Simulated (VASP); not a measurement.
# BaCd (P4mm) in VASP: a series of runs

Runs on BaCd. Level: PBE. Tasks: single point.

Program: VASP 6.6.1. These are calculated values, not measurements. Logs are shortened: lines on timing, memory, paths and dates and some standing lists are left out, and cuts for length are marked.

## (1) The structure

Symmetry: P4mm, No. 99, tetragonal system. The conventional cell has a = 4.252 Å, b = 4.252 Å, c = 4.252 Å, α = 90.00°, β = 90.00°, γ = 90.00°. Around Ba (site symmetry 4mm) lie 8 Cd at 3.63 to 3.74 Å. Around Cd (site symmetry 4mm) lie 8 Ba at 3.63 to 3.74 Å.

The cell comes from a database or a generator and needn't be the stable form of this composition.

## (2) Single point, PBE

INCAR reads:

```
SYSTEM = BaCd
PREC = Accurate
ENCUT = 520
EDIFF = 1E-6
ISMEAR = -1
SIGMA = 0.1
LREAL = .FALSE.
LASPH = .TRUE.
NELM = 100
ALGO = Normal
ISIF = 2
LWAVE = .FALSE.
LCHARG = .FALSE.
GGA = PE
NBANDS = 18
```

KPOINTS reads:

```
Automatic mesh
0
G
  5 5 5
  0 0 0
```

POSCAR reads:

```
BaCd
1.0
    4.2519734000      0.0000000000      0.0000000000
    0.0000000000      4.2519734000      0.0000000000
    0.0000000000      0.0000000000      4.2519734000
Ba Cd
1 1
Direct
    0.0235184914      0.0000000000      0.0000000000
    0.5000000000      0.5000000000      0.5000000000
```

Potentials or basis: VASP PAW PBE potentials, release 64 (Ba_sv, Cd).

Started as:

```bash
$ cat potpaw_PBE.64/Ba_sv/POTCAR potpaw_PBE.64/Cd/POTCAR > POTCAR
$ mpirun -np 1 vasp_std > vasp.out
```

OUTCAR:

```text
SYSTEM = BaCd
   PREC = Accurate
   ENCUT = 520
   EDIFF = 1E-6
   ISMEAR = -1
   LREAL = .FALSE.
   LASPH = .TRUE.
   NELM = 100
   ISIF = 2
   GGA = PE

 ion  position               nearest neighbor table
   1  0.024  0.000  0.000-   2 3.63   2 3.63   2 3.63   2 3.63   2 3.74   2 3.74   2 3.74   2 3.74

   2  0.500  0.500  0.500-   1 3.63   1 3.63   1 3.63   1 3.63   1 3.74   1 3.74   1 3.74   1 3.74

  LATTYP: Found a simple cubic cell.
 ALAT       =     4.2519734000

  Lattice vectors:

 A1 = (   4.2519734000,   0.0000000000,   0.0000000000)
 A2 = (   0.0000000000,   4.2519734000,   0.0000000000)
 A3 = (   0.0000000000,   0.0000000000,   4.2519734000)

Analysis of symmetry for initial positions (statically):
=====================================================================
 Subroutine PRICEL returns:
 Original cell was already a primitive cell.

 Routine SETGRP: Setting up the symmetry group for a
 simple cubic supercell.

 Subroutine GETGRP returns: Found  8 space group operations
 (whereof  8 operations were pure point group operations)
 out of a pool of 48 trial point group operations.

The static configuration has the point symmetry C_4v.

Analysis of symmetry for dynamics (positions and initial velocities):
=====================================================================
 Subroutine PRICEL returns:
 Original cell was already a primitive cell.

 Routine SETGRP: Setting up the symmetry group for a
 simple cubic supercell.

 Subroutine GETGRP returns: Found  8 space group operations
 (whereof  8 operations were pure point group operations)
 out of a pool of 48 trial point group operations.

The dynamic configuration has the point symmetry C_4v.

 Subroutine INISYM returns: Found  8 space group operations
 (whereof  8 operations are pure point group operations),
 and found     1 'primitive' translations

----------------------------------------------------------------------------------------

                                     Primitive cell

  volume of cell :      76.8726

  direct lattice vectors                    reciprocal lattice vectors
     4.251973400  0.000000000  0.000000000     0.235184914  0.000000000  0.000000000
     0.000000000  4.251973400  0.000000000     0.000000000  0.235184914  0.000000000
     0.000000000  0.000000000  4.251973400     0.000000000  0.000000000  0.235184914

  length of vectors
     4.251973400  4.251973400  4.251973400     0.235184914  0.235184914  0.235184914

  position of ions in fractional coordinates (direct lattice)
     0.023518491  0.000000000  0.000000000
     0.500000000  0.500000000  0.500000000

  ion indices of the primitive-cell ions
   primitive index   ion index
                 1           1
                 2           2

----------------------------------------------------------------------------------------

 KPOINTS: Automatic mesh

Automatic generation of k-mesh.
 Grid dimensions read from file:
 generate k-points for:    5    5    5

 Generating k-lattice:

  Cartesian coordinates                     Fractional coordinates (reciprocal lattice)
     0.047036983  0.000000000  0.000000000     0.200000000  0.000000000  0.000000000
     0.000000000  0.047036983  0.000000000     0.000000000  0.200000000  0.000000000
     0.000000000  0.000000000  0.047036983     0.000000000  0.000000000  0.200000000

  Length of vectors
     0.047036983  0.047036983  0.047036983

  Shift w.r.t. Gamma in fractional coordinates (k-lattice)
     0.000000000  0.000000000  0.000000000

 Subroutine IBZKPT returns following result:
 ===========================================

 Found     18 irreducible k-points:

 Following reciprocal coordinates:
            Coordinates               Weight
  0.000000  0.000000  0.000000      1.000000
  0.200000  0.000000  0.000000      2.000000
  0.000000  0.200000  0.000000      4.000000
  0.400000  0.000000  0.000000      2.000000
  0.000000  0.400000  0.000000      4.000000
  0.200000  0.200000  0.000000      8.000000
[... 10 lines left out ...]
  0.200000  0.400000  0.400000      8.000000
  0.400000  0.400000  0.400000      8.000000
   k-points           NKPTS =     18   k-points in BZ     NKDIM =     18   number of bands    NBANDS=     18
   number of dos      NEDOS =    301   number of ions     NIONS =      2
   total plane-waves  NPLWV =  32768
   dimension x,y,z NGX =    32 NGY =   32 NGZ =   32
   dimension x,y,z NGXF=    64 NGYF=   64 NGZF=   64
   ions per type =               1   1
   NGX,Y,Z   is equivalent  to a cutoff of  12.51, 12.51, 12.51 a.u.
   NGXF,Y,Z  is equivalent  to a cutoff of  25.02, 25.02, 25.02 a.u.
 SYSTEM =  BaCd
   PREC   = accura    normal or accurate (medium, high low for compatibility)
   ISTART =      0    job   : 0-new  1-cont  2-samecut
   ICHARG =      2    charge: 1-file 2-atom 10-const
   ISPIN  =      1    spin polarized calculation?
   LNONCOLLINEAR =      F non collinear calculations
   LSORBIT =      F    spin-orbit coupling
   LASPH  =      T    aspherical Exc in radial PAW
   ENCUT  =  520.0 eV  38.22 Ry    6.18 a.u.   7.91  7.91  7.91*2*pi/ulx,y,z
   NELM   =    100;   NELMIN=  2; NELMDL= -5     # of ELM steps
   EDIFF  = 0.1E-05   stopping-criterion for ELM
   LREAL  =      F    real-space projection
   EDIFFG = 0.1E-04   stopping-criterion for IOM
   NSW    =      0    number of steps for IOM
   IBRION =     -1    ionic relax: 0-MD 1-quasi-New 2-CG
   NFREE  =      0    steps in history (QN), initial steepest desc. (CG)
   ISIF   =      2    stress and relaxation
   ISYM   =      2    0-nonsym 1-usesym 2-fastsym
   POTIM  = 0.5000    time-step for ionic-motion
   TEBEG  =    0.0;   TEEND  =   0.0 temperature during run
   PSTRESS=    0.0 pullay stress
   NELECT =      22.0000    total number of electrons
   NUPDOWN=      -1.0000    fix difference up-down
   EMIN   =  10.00;   EMAX   =-10.00  energy-range for DOS
   EFERMI =   0.00;   METHOD = LEGACY
   ISMEAR =    -1;   SIGMA  =   0.10  broadening in eV -4-tet -1-fermi 0-gaus
   EFERMI_NEDOS =   21; number of points for ismear=-14 and -15
   IALGO  =     38    algorithm
   IMIX   =      4    mixing-type and parameters
     AMIX     =   0.40;   BMIX     =  1.00
     AMIX_MAG =   1.60;   BMIX_MAG =  1.00
  volume/ion in A,a.u.               =      38.44       259.38
  Fermi-wavevector in a.u.,A,eV,Ry     =   1.078844  2.038719 15.835871  1.163904
  Thomas-Fermi vector in A             =   2.214793
   LORBIT       =      0    0 simple, 1 ext, 2 COOP (PROOUT), +10 PAW based schemes
   GGA     = PE    functional components
   LHFCALC =     F    Hartree Fock is set to
   AEXX    =    0.0000 exact exchange contribution
   IVDW    =     0    specifies the selected vdW correction
   LEPSILON=     F    determine dielectric tensor
   LRPA    =     F    only Hartree local field effects (RPA)
 non-spin polarized calculation
  energy-cutoff  :      520.00
  volume of cell :       76.87
 maximum number of plane-waves:      2103
 NGX is ok and might be reduce to    32
   NGX = 15   NGY = 15   NGZ = 15

 number of electron      22.0000003 magnetization

 Free energy of the ion-electron system (eV)
  ---------------------------------------------------
  ext. energy  EPLUGINS =         0.00000000
  ---------------------------------------------------
  free energy    TOTEN  =        -3.33119817 eV

  energy without entropy =       -3.28394021  energy(sigma->0) =       -3.30756919

 E-fermi :   2.1504     XC(G=0):  -8.7655

 val. band max:        2.0412938740   @ k =   0.2000   0.4000   0.4000
 cond. band min:       2.3693375010   @ k =   0.0000   0.2000   0.2000
 fundamental gap:      0.3280436270
 Fermi energy:         2.1504347688

 k-point     1 :       0.0000    0.0000    0.0000
  band No.  band energies     occupation
      1     -26.3698      2.00000
      2     -11.4129      2.00000
      3     -11.4127      2.00000
      4     -11.4127      2.00000
      5      -6.5125      2.00000
      6      -6.5105      2.00000
[... 10 lines left out ...]
     17       6.5891      0.00000
     18       6.5891      0.00000

 k-point     2 :       0.2000    0.0000    0.0000
  band No.  band energies     occupation
      1     -26.3605      2.00000
      2     -11.5744      2.00000
      3     -11.4021      2.00000
      4     -11.4021      2.00000
      5      -6.5065      2.00000
      6      -6.4677      2.00000
[... 10 lines left out ...]
     17       7.9300      0.00000
     18       7.9300      0.00000

 k-point     3 :       0.0000    0.2000    0.0000
  band No.  band energies     occupation
      1     -26.3605      2.00000
      2     -11.5746      2.00000
      3     -11.4021      2.00000
      4     -11.4021      2.00000
      5      -6.5054      2.00000
      6      -6.4690      2.00000
[... 10 lines left out ...]
     17       7.9345      0.00000
     18       7.9431      0.00000

 k-point     4 :       0.4000    0.0000    0.0000
  band No.  band energies     occupation
      1     -26.3456      2.00000
      2     -11.8179      2.00000
      3     -11.3847      2.00000
      4     -11.3847      2.00000
      5      -6.4969      2.00000
      6      -6.4248      2.00000
[... 249 lines left out ...]
      4     -11.4835      2.00000
      5      -6.4844      2.00000
      6      -6.4545      2.00000
[... 10 lines left out ...]
     17       7.9515      0.00000
     18       8.9488      0.00000

 k-point    17 :       0.2000    0.4000    0.4000
  band No.  band energies     occupation
      1     -26.3139      2.00000
      2     -11.7303      2.00000
      3     -11.7236      2.00000
      4     -11.4833      2.00000
      5      -6.4843      2.00000
      6      -6.4532      2.00000
[... 10 lines left out ...]
     17       7.9531      0.00000
     18       8.9560      0.00000

 k-point    18 :       0.4000    0.4000    0.4000
  band No.  band energies     occupation
      1     -26.2998      2.00000
      2     -11.7017      2.00000
      3     -11.7001      2.00000
      4     -11.6996      2.00000
      5      -6.4575      2.00000
      6      -6.4337      2.00000
[... 10 lines left out ...]
     17       9.0042      0.00000
     18       9.0096      0.00000

------------------------ aborting loop because EDIFF is reached ----------------------------------------

  FORCE on cell =-STRESS in cart. coord.  units (eV):
  Direction    XX          YY          ZZ          XY          YZ          ZX
  --------------------------------------------------------------------------------------
  -------------------------------------------------------------------------------------
  Total        0.2066874      0.2281533      0.2281533      0.0000000      0.0000000      0.0000000
  in kB        4.3077751      4.7551668      4.7551668      0.0000000      0.0000000      0.0000000
  external PRESSURE =       4.6060362 kB  Pullay stress =       0.0000000 kB

 VOLUME and BASIS-vectors are now :
 -----------------------------------------------------------------------------
  energy-cutoff  :      520.00
  volume of cell :       76.87
      direct lattice vectors                 reciprocal lattice vectors
     4.251973400  0.000000000  0.000000000     0.235184914  0.000000000  0.000000000
     0.000000000  4.251973400  0.000000000     0.000000000  0.235184914  0.000000000
     0.000000000  0.000000000  4.251973400     0.000000000  0.000000000  0.235184914

 POSITION                                       TOTAL-FORCE (eV/Angst)
 -----------------------------------------------------------------------------------
      0.10000      0.00000      0.00000        -0.152002      0.000000      0.000000
      2.12599      2.12599      2.12599         0.152002      0.000000     -0.000000
 -----------------------------------------------------------------------------------
    total drift:                                0.000227      0.000000     -0.000000

  FREE ENERGIE OF THE ION-ELECTRON SYSTEM (eV)
  ---------------------------------------------------
  free  energy   TOTEN  =        -3.3311981663 eV

  energy  without entropy=       -3.2839402096  energy(sigma->0) =       -3.30756919
```

Wall time 6.8 s (1 thread of Intel Xeon 6975P-C (Granite Rapids), shared host); peak memory 0.18 GiB.

What came out:

```yaml
Free_energy: -3.3312 eV
Pressure: 0.5 GPa
Largest_force: 0.152 eV/Å
Band_gap_on_the_k_mesh: none (metal or under the smearing width)
```

Forces on the atoms (eV/Å):
```
Ba  -0.152  0.000  0.000
Cd   0.152  0.000  0.000
```

(Continued in part 2 of 2.)
